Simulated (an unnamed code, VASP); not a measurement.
# Ta4GaSe8 in two plane-wave programs, part 2 of 3

Wanted: the spread between two codes on one cell, functional and k mesh. The cell is taken from a series of runs on this material, whose earlier steps may have relaxed, scaled, displaced or heated it; both programs get it as it stands.

VASP 6.6.1 and the unnamed code.

So far: Set-up; the unnamed code: relaxation of cell and atoms, PBE with D3(BJ).

### 3. VASP: relaxation of cell and atoms, PBE with D3(BJ)

Level of this step: PBE with D3(BJ); plane waves and PAW (Ta_pv, Ga_d, Se) (VASP).

The same cell, functional, mesh and smearing now go to VASP, with its own data sets.

Lines of VASP's logs that name or quote its potential files are left out.

INCAR reads:

```
SYSTEM = Ta4GaSe8
PREC = Accurate
ENCUT = 500
EDIFF = 1E-07
NELM = 120
ISMEAR = 0
SIGMA = 0.1
LREAL = .FALSE.
ALGO = Normal
GGA = PE
IVDW = 12
NBANDS = 65
LASPH = .TRUE.
LORBIT = 11
LWAVE = .FALSE.
LCHARG = .FALSE.
ISIF = 3
IBRION = 2
NSW = 80
EDIFFG = -0.005
GGA_COMPAT = .FALSE.
NELMIN = 4
KPAR = 4
```

POSCAR reads:

```
Ta4GaSe8
1.0
    0.0000000000      5.1790000000      5.1790000000
    5.1790000000      0.0000000000      5.1790000000
    5.1790000000      5.1790000000      0.0000000000
Ta Ga Se
4 1 8
Direct
    0.6024699749      0.6024699749      0.6024699749
    0.1925900753      0.6024699749      0.6024699749
    0.6024699749      0.6024699749      0.1925900753
    0.6024699749      0.1925900753      0.6024699749
    0.0000000000      0.0000000000      0.0000000000
    0.3642999614      0.3642999614      0.3642999614
    0.9071001159      0.3642999614      0.3642999614
    0.3642999614      0.3642999614      0.9071001159
    0.3642999614      0.9071001159      0.3642999614
    0.8646000193      0.8646000193      0.8646000193
    0.4061999421      0.8646000193      0.8646000193
    0.8646000193      0.8646000193      0.4061999421
    0.8646000193      0.4061999421      0.8646000193
```

KPOINTS reads:

```
Automatic mesh
0
Gamma
6 6 6
0 0 0
```

Potentials, in the order of the species: Ta_pv, Ga_d and Se (PBE family, release 64).

Started as:

```bash
$ mpirun -np 4 vasp_std
```

Numbers of over 12 decimals in the logs are rounded to 6 here.

Output:

```text
[banner, memory and clock lines left out]
running    4 mpi-ranks, on    1 nodes
 distrk:  each k-point on    1 cores,    4 groups
 distr:  one band on    1 cores,    1 groups

 POSCAR found type information on POSCAR TaGaSe
 POSCAR found :  3 types and      13 ions
 LDA part: xc-table for (Slater+PW92), standard interpolation
 POSCAR, INCAR and KPOINTS ok, starting setup
 FFT: planning ... GRIDC
 FFT: planning ... GRID_SOFT
 FFT: planning ... GRID
 WAVECAR not read
 entering main loop
       N       E                     dE             d eps       ncg     rms          rms(c)
DAV:   1     0.102699020520E+04    0.10270E+04   -0.48163E+04  2208   0.163E+03
DAV:   2     0.380719605122E+02   -0.98892E+03   -0.95618E+03  2336   0.442E+02
DAV:   3    -0.838299867568E+02   -0.12190E+03   -0.11725E+03  2440   0.135E+02
DAV:   4    -0.912374973288E+02   -0.74075E+01   -0.72571E+01  2619   0.325E+01
DAV:   5    -0.915162686100E+02   -0.27877E+00   -0.27720E+00  2776   0.582E+00    0.308E+01
DAV:   6    -0.881493274650E+02    0.33669E+01   -0.96898E+00  2786   0.199E+01    0.144E+01
DAV:   7    -0.877558512200E+02    0.39348E+00   -0.25980E+00  2556   0.651E+00    0.416E+00
DAV:   8    -0.877686727295E+02   -0.12822E-01   -0.35339E-01  2651   0.237E+00    0.146E+00
DAV:   9    -0.877637415615E+02    0.49312E-02   -0.27861E-02  2560   0.752E-01    0.537E-01
DAV:  10    -0.877641348913E+02   -0.39333E-03   -0.76553E-03  2634   0.323E-01    0.127E-01
DAV:  11    -0.877643844750E+02   -0.24958E-03   -0.40282E-04  2640   0.831E-02    0.536E-02
DAV:  12    -0.877645285715E+02   -0.14410E-03   -0.18820E-04  2456   0.491E-02    0.303E-02
DAV:  13    -0.877645410220E+02   -0.12451E-04   -0.17397E-05  2624   0.148E-02    0.104E-02
DAV:  14    -0.877645425957E+02   -0.15737E-05   -0.49964E-06  2379   0.733E-03    0.283E-03
DAV:  15    -0.877645428626E+02   -0.26686E-06   -0.70717E-07  2392   0.289E-03    0.102E-03
DAV:  16    -0.877645427899E+02    0.72656E-07   -0.17114E-07  1868   0.169E-03
   1 F= -.93504036E+02 E0= -.93486202E+02  d E =-.935040E+02
[...]
2 F= -.93483662E+02 E0= -.93465066E+02  d E =0.203743E-01
[...]
3 F= -.93528244E+02 E0= -.93510094E+02  d E =-.242079E-01
[...]
4 F= -.93536892E+02 E0= -.93518791E+02  d E =-.864845E-02
[...]
5 F= -.93538364E+02 E0= -.93520289E+02  d E =-.101203E-01
 curvature:  -0.81 expect dE=-0.311E-03 dE for cont linesearch -0.809E-07
 trial: gam= 0.03092 g(F)=  0.338E-03 g(S)=  0.482E-04 ort = 0.399E-04 (trialstep = 0.990E+00)
 search vector abs. value=  0.404E-03
 bond charge predicted
       N       E                     dE             d eps       ncg     rms          rms(c)
DAV:   1    -0.877962499245E+02   -0.28597E-02   -0.58263E-02  2082   0.115E+00    0.983E-02
DAV:   2    -0.877966320997E+02   -0.38218E-03   -0.58335E-03  2234   0.354E-01    0.375E-02
DAV:   3    -0.877966116056E+02    0.20494E-04   -0.21006E-04  3062   0.732E-02    0.193E-02
DAV:   4    -0.877966012023E+02    0.10403E-04   -0.33746E-05  2538   0.225E-02    0.835E-03
DAV:   5    -0.877966000522E+02    0.11501E-05   -0.43613E-06  2687   0.893E-03    0.469E-03
DAV:   6    -0.877965994638E+02    0.58833E-06   -0.39289E-07  2316   0.331E-03    0.268E-03
DAV:   7    -0.877965991366E+02    0.32723E-06   -0.13583E-07  1536   0.178E-03    0.706E-04
DAV:   8    -0.877965991508E+02   -0.14184E-07   -0.33296E-08  1443   0.959E-04
   6 F= -.93538527E+02 E0= -.93520373E+02  d E =-.163101E-03
 trial-energy change:   -0.000163  1 .order   -0.000176   -0.000384    0.000033
 step:   0.8976(harm=  0.9127)  dis= 0.00098  next Energy=   -93.538529 (dE=-0.165E-03)
 reached required accuracy - stopping structural energy minimisation
```

From OUTCAR (step 3):

```text
ion  position               nearest neighbor table
   1  0.602  0.602  0.602-   7 2.51   8 2.51   9 2.51  11 2.76  12 2.76  13 2.76   2 3.00   3 3.00
                             4 3.00
   2  0.193  0.602  0.602-   6 2.51   8 2.51   9 2.51  10 2.76  12 2.76  13 2.76   1 3.00   3 3.00
                             4 3.00
   3  0.602  0.602  0.193-   6 2.51   7 2.51   9 2.51  10 2.76  11 2.76  13 2.76   1 3.00   2 3.00
                             4 3.00
   4  0.602  0.193  0.602-   6 2.51   8 2.51   7 2.51  10 2.76  11 2.76  12 2.76   1 3.00   2 3.00
                             3 3.00
   5  0.000  0.000  0.000-  10 2.43  11 2.43  12 2.43  13 2.43
   6  0.364  0.364  0.364-   2 2.51   4 2.51   3 2.51
   7  0.907  0.364  0.364-   1 2.51   3 2.51   4 2.51
   8  0.364  0.364  0.907-   1 2.51   2 2.51   4 2.51
   9  0.364  0.907  0.364-   1 2.51   3 2.51   2 2.51
  10  0.865  0.865  0.865-   5 2.43   3 2.76   4 2.76   2 2.76
  11  0.406  0.865  0.865-   5 2.43   1 2.76   4 2.76   3 2.76
  12  0.865  0.865  0.406-   5 2.43   1 2.76   4 2.76   2 2.76
  13  0.865  0.406  0.865-   5 2.43   1 2.76   3 2.76   2 2.76

  LATTYP: Found a face centered cubic cell.
 ALAT       =    10.3580000000

 Subroutine GETGRP returns: Found 24 space group operations
 (whereof 24 operations were pure point group operations)

The static configuration has the point symmetry T_d .

 Found     16 irreducible k-points:

   k-points           NKPTS =     16   k-points in BZ     NKDIM =     16   number of bands    NBANDS=     65

   dimension x,y,z NGX =    54 NGY =   54 NGZ =   54
   dimension x,y,z NGXF=   108 NGYF=  108 NGZF=  108

   ENCUT  =  500.0 eV  36.75 Ry    6.06 a.u.  13.35 13.35 13.35*2*pi/ulx,y,z

   NELECT =     105.0000    total number of electrons

 k-points in reciprocal lattice and weights: Automatic mesh
   0.00000000  0.00000000  0.00000000       0.005
   0.16666667  0.00000000  0.00000000       0.037
   0.33333333  0.00000000  0.00000000       0.037
   0.50000000  0.00000000  0.00000000       0.019
   0.16666667  0.16666667  0.00000000       0.028
   0.33333333  0.16666667  0.00000000       0.111
   0.50000000  0.16666667  0.00000000       0.111
  -0.33333333  0.16666667  0.00000000       0.111
  -0.16666667  0.16666667  0.00000000       0.056
[...]
-0.33333333  0.33333333  0.16666667       0.111
  -0.33333333  0.50000000  0.16666667       0.056

 Edisp (eV)   -5.74497

 average (electrostatic) potential at core
       1 -38.2698       2 -38.2698       3 -38.2698       4 -38.2698       5 -66.2428
       6 -53.5973       7 -53.5973       8 -53.5973       9 -53.5973      10 -53.7670
      11 -53.7670      12 -53.7670      13 -53.7670

 E-fermi :   5.1695

 k-point     1 :       0.0000    0.0000    0.0000
  band No.  band energies     occupation
    ...
     48       3.7947      2.00000
     49       3.7947      2.00000
     50       3.7947      2.00000
     51       3.9398      2.00000
     52       3.9398      2.00000
     53       5.2613      0.19450
     54       5.2613      0.19450
     55       5.2613      0.19450
     56       5.4690      0.00002
     57       7.4146      0.00000
    ...

 k-point     2 :       0.1667    0.0000    0.0000
  band No.  band energies     occupation
    ...
     48       3.4109      2.00000
     49       3.6855      2.00000
     50       3.6855      2.00000
     51       4.1206      2.00000
     52       4.1206      2.00000
     53       5.2949      0.07614
     54       5.3203      0.03293
     55       5.3203      0.03293
     56       5.6538      0.00000
     57       7.3706      0.00000
    ...

 k-point     3 :       0.3333    0.0000    0.0000
  band No.  band energies     occupation
    ...
     48       3.2725      2.00000
     49       3.4424      2.00000
     50       3.4424      2.00000
     51       4.3035      2.00000
     52       4.3035      2.00000
     53       5.2743      0.13825
     54       5.3930      0.00158
     55       5.3930      0.00158
     56       5.8198      0.00000
     57       7.2303      0.00000
    ...

 Edisp (eV)   -5.74193

  Total      -0.03258    -0.03258    -0.03258     0.00000     0.00000    -0.00000
  in kB      -0.18792    -0.18792    -0.18792     0.00000     0.00000    -0.00000
  external pressure =       -0.19 kB  Pullay stress =        0.00 kB

  energy-cutoff  :      500.00
  volume of cell :      277.77
      direct lattice vectors                 reciprocal lattice vectors
     0.000000000  5.178655204  5.178655204    -0.096550162  0.096550162  0.096550162
     5.178655204 -0.000000000  5.178655204     0.096550162 -0.096550162  0.096550162
     5.178655204  5.178655204  0.000000000     0.096550162  0.096550162 -0.096550162

 POSITION                                       TOTAL-FORCE (eV/Angst)
 -----------------------------------------------------------------------------------
      6.24092      6.24092      6.24092         0.000387      0.000387      0.000387
      6.24092      4.11639      4.11639         0.000387     -0.000387     -0.000387
      4.11639      4.11639      6.24092        -0.000387     -0.000387      0.000387
      4.11639      6.24092      4.11639        -0.000387      0.000387     -0.000387
      0.00000      0.00000      0.00000         0.000000      0.000000      0.000000
      3.75625      3.75625      3.75625         0.002176      0.002176      0.002176
      3.75625      6.60106      6.60106         0.002176     -0.002176     -0.002176
      6.60106      6.60106      3.75625        -0.002176     -0.002176      0.002176
      6.60106      3.75625      6.60106        -0.002176      0.002176     -0.002176
      8.95302      8.95302      8.95302         0.000489      0.000489      0.000489
      8.95302      6.58294      6.58294         0.000489     -0.000489     -0.000489
      6.58294      6.58294      8.95302        -0.000489     -0.000489      0.000489
      6.58294      8.95302      6.58294        -0.000489      0.000489     -0.000489
 -----------------------------------------------------------------------------------
    total drift:                               -0.000001     -0.000001     -0.000001

  FREE ENERGIE OF THE ION-ELECTRON SYSTEM (eV)
  ---------------------------------------------------
  free  energy   TOTEN  =       -93.5385272834 eV

  energy  without entropy=      -93.5022192909  energy(sigma->0) =      -93.52037329

 reached required accuracy - stopping structural energy minimisation

 total charge
# of ion       s       p       d       tot
------------------------------------------
    1        0.294   6.170   2.359   8.822
    2        0.294   6.170   2.359   8.822
    3        0.294   6.170   2.359   8.822
    4        0.294   6.170   2.359   8.822
    5        0.877   0.717  10.016  11.610
    6        1.470   2.387   0.068   3.926
    7        1.470   2.387   0.068   3.926
    8        1.470   2.387   0.068   3.926
    9        1.470   2.387   0.068   3.926
   10        1.442   2.412   0.041   3.895
   11        1.442   2.412   0.041   3.895
   12        1.442   2.412   0.041   3.895
   13        1.442   2.412   0.041   3.895
--------------------------------------------------
tot         13.701  44.593  19.888  78.182

[... 3 further parts left out ...]
```

CONTCAR:

```
Ta4GaSe8
   1.00000000000000
     0.0000000000000000    5.1786552044417338    5.1786552044417338
     5.1786552044417338   -0.0000000000000000    5.1786552044417338
     5.1786552044417338    5.1786552044417338    0.0000000000000000
  Ta              Ga              Se
     4     1     8
Direct
     0.6025623094755326    0.6025623094755326    0.6025623094755326
     0.1923130715734099    0.6025623094755326    0.6025623094755326
     0.6025623094755326    0.6025623094755326    0.1923130715734099
     0.6025623094755326    0.1923130715734099    0.6025623094755326
     0.0000000000000000    0.0000000000000000    0.0000000000000000
     0.3626667442975345    0.3626667442975345    0.3626667442975345
     0.9119997672073984    0.3626667442975345    0.3626667442975345
     0.3626667442975345    0.3626667442975345    0.9119997672073984
     0.3626667442975345    0.9119997672073984    0.3626667442975345
     0.8644156885575626    0.8644156885575626    0.8644156885575626
     0.4067529343273122    0.8644156885575626    0.8644156885575626
     0.8644156885575626    0.8644156885575626    0.4067529343273122
     0.8644156885575626    0.4067529343273122    0.8644156885575626
```

This run has no spin polarisation. Its electron count is odd, so without a moment it is a metal by construction. The run keeps the 24 symmetry operations of its start, so it cannot find a distortion of lower symmetry.

### 4. Comparison

Known differences besides the potentials themselves: the data sets hold 193 valence electrons in the unnamed code (on its default PAW (the set named soft_2) files) and 105 in VASP; the cutoff is 420 eV in the unnamed code and 500 eV in VASP; the unnamed code adds a Pulay correction to the stress that steers its cell, VASP none. Total energies have different zeros and are not compared.

Compared:

| quantity | unnamed code | VASP | difference |
| --- | --- | --- | --- |
| volume (Å³) | 277.31 | 277.77 | -0.17 % |
| edge a after relaxation, in the typed setting (Å) | 7.320 | 7.324 | -0.05 % |

### 5. The unnamed code: relaxation of cell and atoms, BLYP with D3(BJ)

The relaxed volume is the usual yardstick between codes: in a stiff, nearly cubic crystal its relative difference is about their pressure difference at one cell divided by the bulk modulus.

The cell is taken from a series of runs on this material, whose earlier steps may have relaxed, scaled, displaced or heated it; both programs get it as it stands.

input.yaml reads:

```yaml
crystal:
  lattice:
    - [0.0, 5.179, 5.179]
    - [5.179, 0.0, 5.179]
    - [5.179, 5.179, 0.0]
  atoms:
    - { symbol: Ta, position: [0.60247, 0.60247, 0.60247] }
    - { symbol: Ta, position: [0.19259, 0.60247, 0.60247] }
    - { symbol: Ta, position: [0.60247, 0.60247, 0.19259] }
    - { symbol: Ta, position: [0.60247, 0.19259, 0.60247] }
    - { symbol: Ga, position: [0.0, 0.0, 0.0] }
    - { symbol: Se, position: [0.3643, 0.3643, 0.3643] }
    - { symbol: Se, position: [0.9071, 0.3643, 0.3643] }
    - { symbol: Se, position: [0.3643, 0.3643, 0.9071] }
    - { symbol: Se, position: [0.3643, 0.9071, 0.3643] }
    - { symbol: Se, position: [0.8646, 0.8646, 0.8646] }
    - { symbol: Se, position: [0.4062, 0.8646, 0.8646] }
    - { symbol: Se, position: [0.8646, 0.8646, 0.4062] }
    - { symbol: Se, position: [0.8646, 0.4062, 0.8646] }
kpoints:
  mp_grid: { grid: [6, 6, 6] }
hamiltonian:
  xc: blyp
  dispersion: d3bj
scf:
  occupations: { method: gaussian, width: 0.1 }
output:
  forces: true
  stress: true
  eigenvalues: true
relax:
  adjacent_minimum: "off"
  f_tol: 0.005
  max_steps: 60
  cell: { stress_tol: 0.03 }
```

Started as:

```bash
$ dft run input.yaml --threads 4 --pin off --max-ram 16384MiB --backend cpu --events-out ev --progress --plain --runs-dir out
```

Output:

```text
[...]
Crystal: 13 atoms, lattice volume = 277.823 Å³
Basis set: ecut = 420 eV, 5521 PW (Γ), exchange–correlation on 100×100×100 points (8 copies of the dense FFT grid, shifted against one another)
Bands: 116, of which v1, the nominal top of the filled ones, is band 97 counted from 1 (96 counted from 0)
Symmetry: 24 space group operations
[...]
- { symbol: Se, position: [0.362312, 0.362312, 0.362312] }
    - { symbol: Se, position: [0.913065, 0.362312, 0.362312] }
    - { symbol: Se, position: [0.362312, 0.362312, 0.913065] }
    - { symbol: Se, position: [0.362312, 0.913065, 0.362312] }
    - { symbol: Se, position: [0.865104, 0.865104, 0.865104] }
    - { symbol: Se, position: [0.404688, 0.865104, 0.865104] }
    - { symbol: Se, position: [0.865104, 0.865104, 0.404688] }
    - { symbol: Se, position: [0.865104, 0.404688, 0.865104] }
[key lines of the parts left out:]
SCF converged after 5 iterations
Free energy (F): -87481.082113 eV
Fermi energy:    12.545662 eV
P = ⅓ Tr σ = -0.0012 GPa (-0.012 kbar)
```

The job ended after 2.1 min (4 threads of Arm Neoverse V1, shared host; peak memory 1.2 GiB).

(Continued in part 3 of 3.)

[Lines on the potential files, build, host, timing and source positions are cut from VASP's logs without a mark.]

[Logs are printed without paths, hosts, clocks, repeated set-up lines and the standing remarks that a program may print on its own settings, such as how far it seeks lower states.]

[Hosts, paths, dates, database ids (printed as entryN), source tags and the programs' standing remarks are cut or masked in the printed files.]

[VASP runs that did not converge can be left out without a line of their own.]
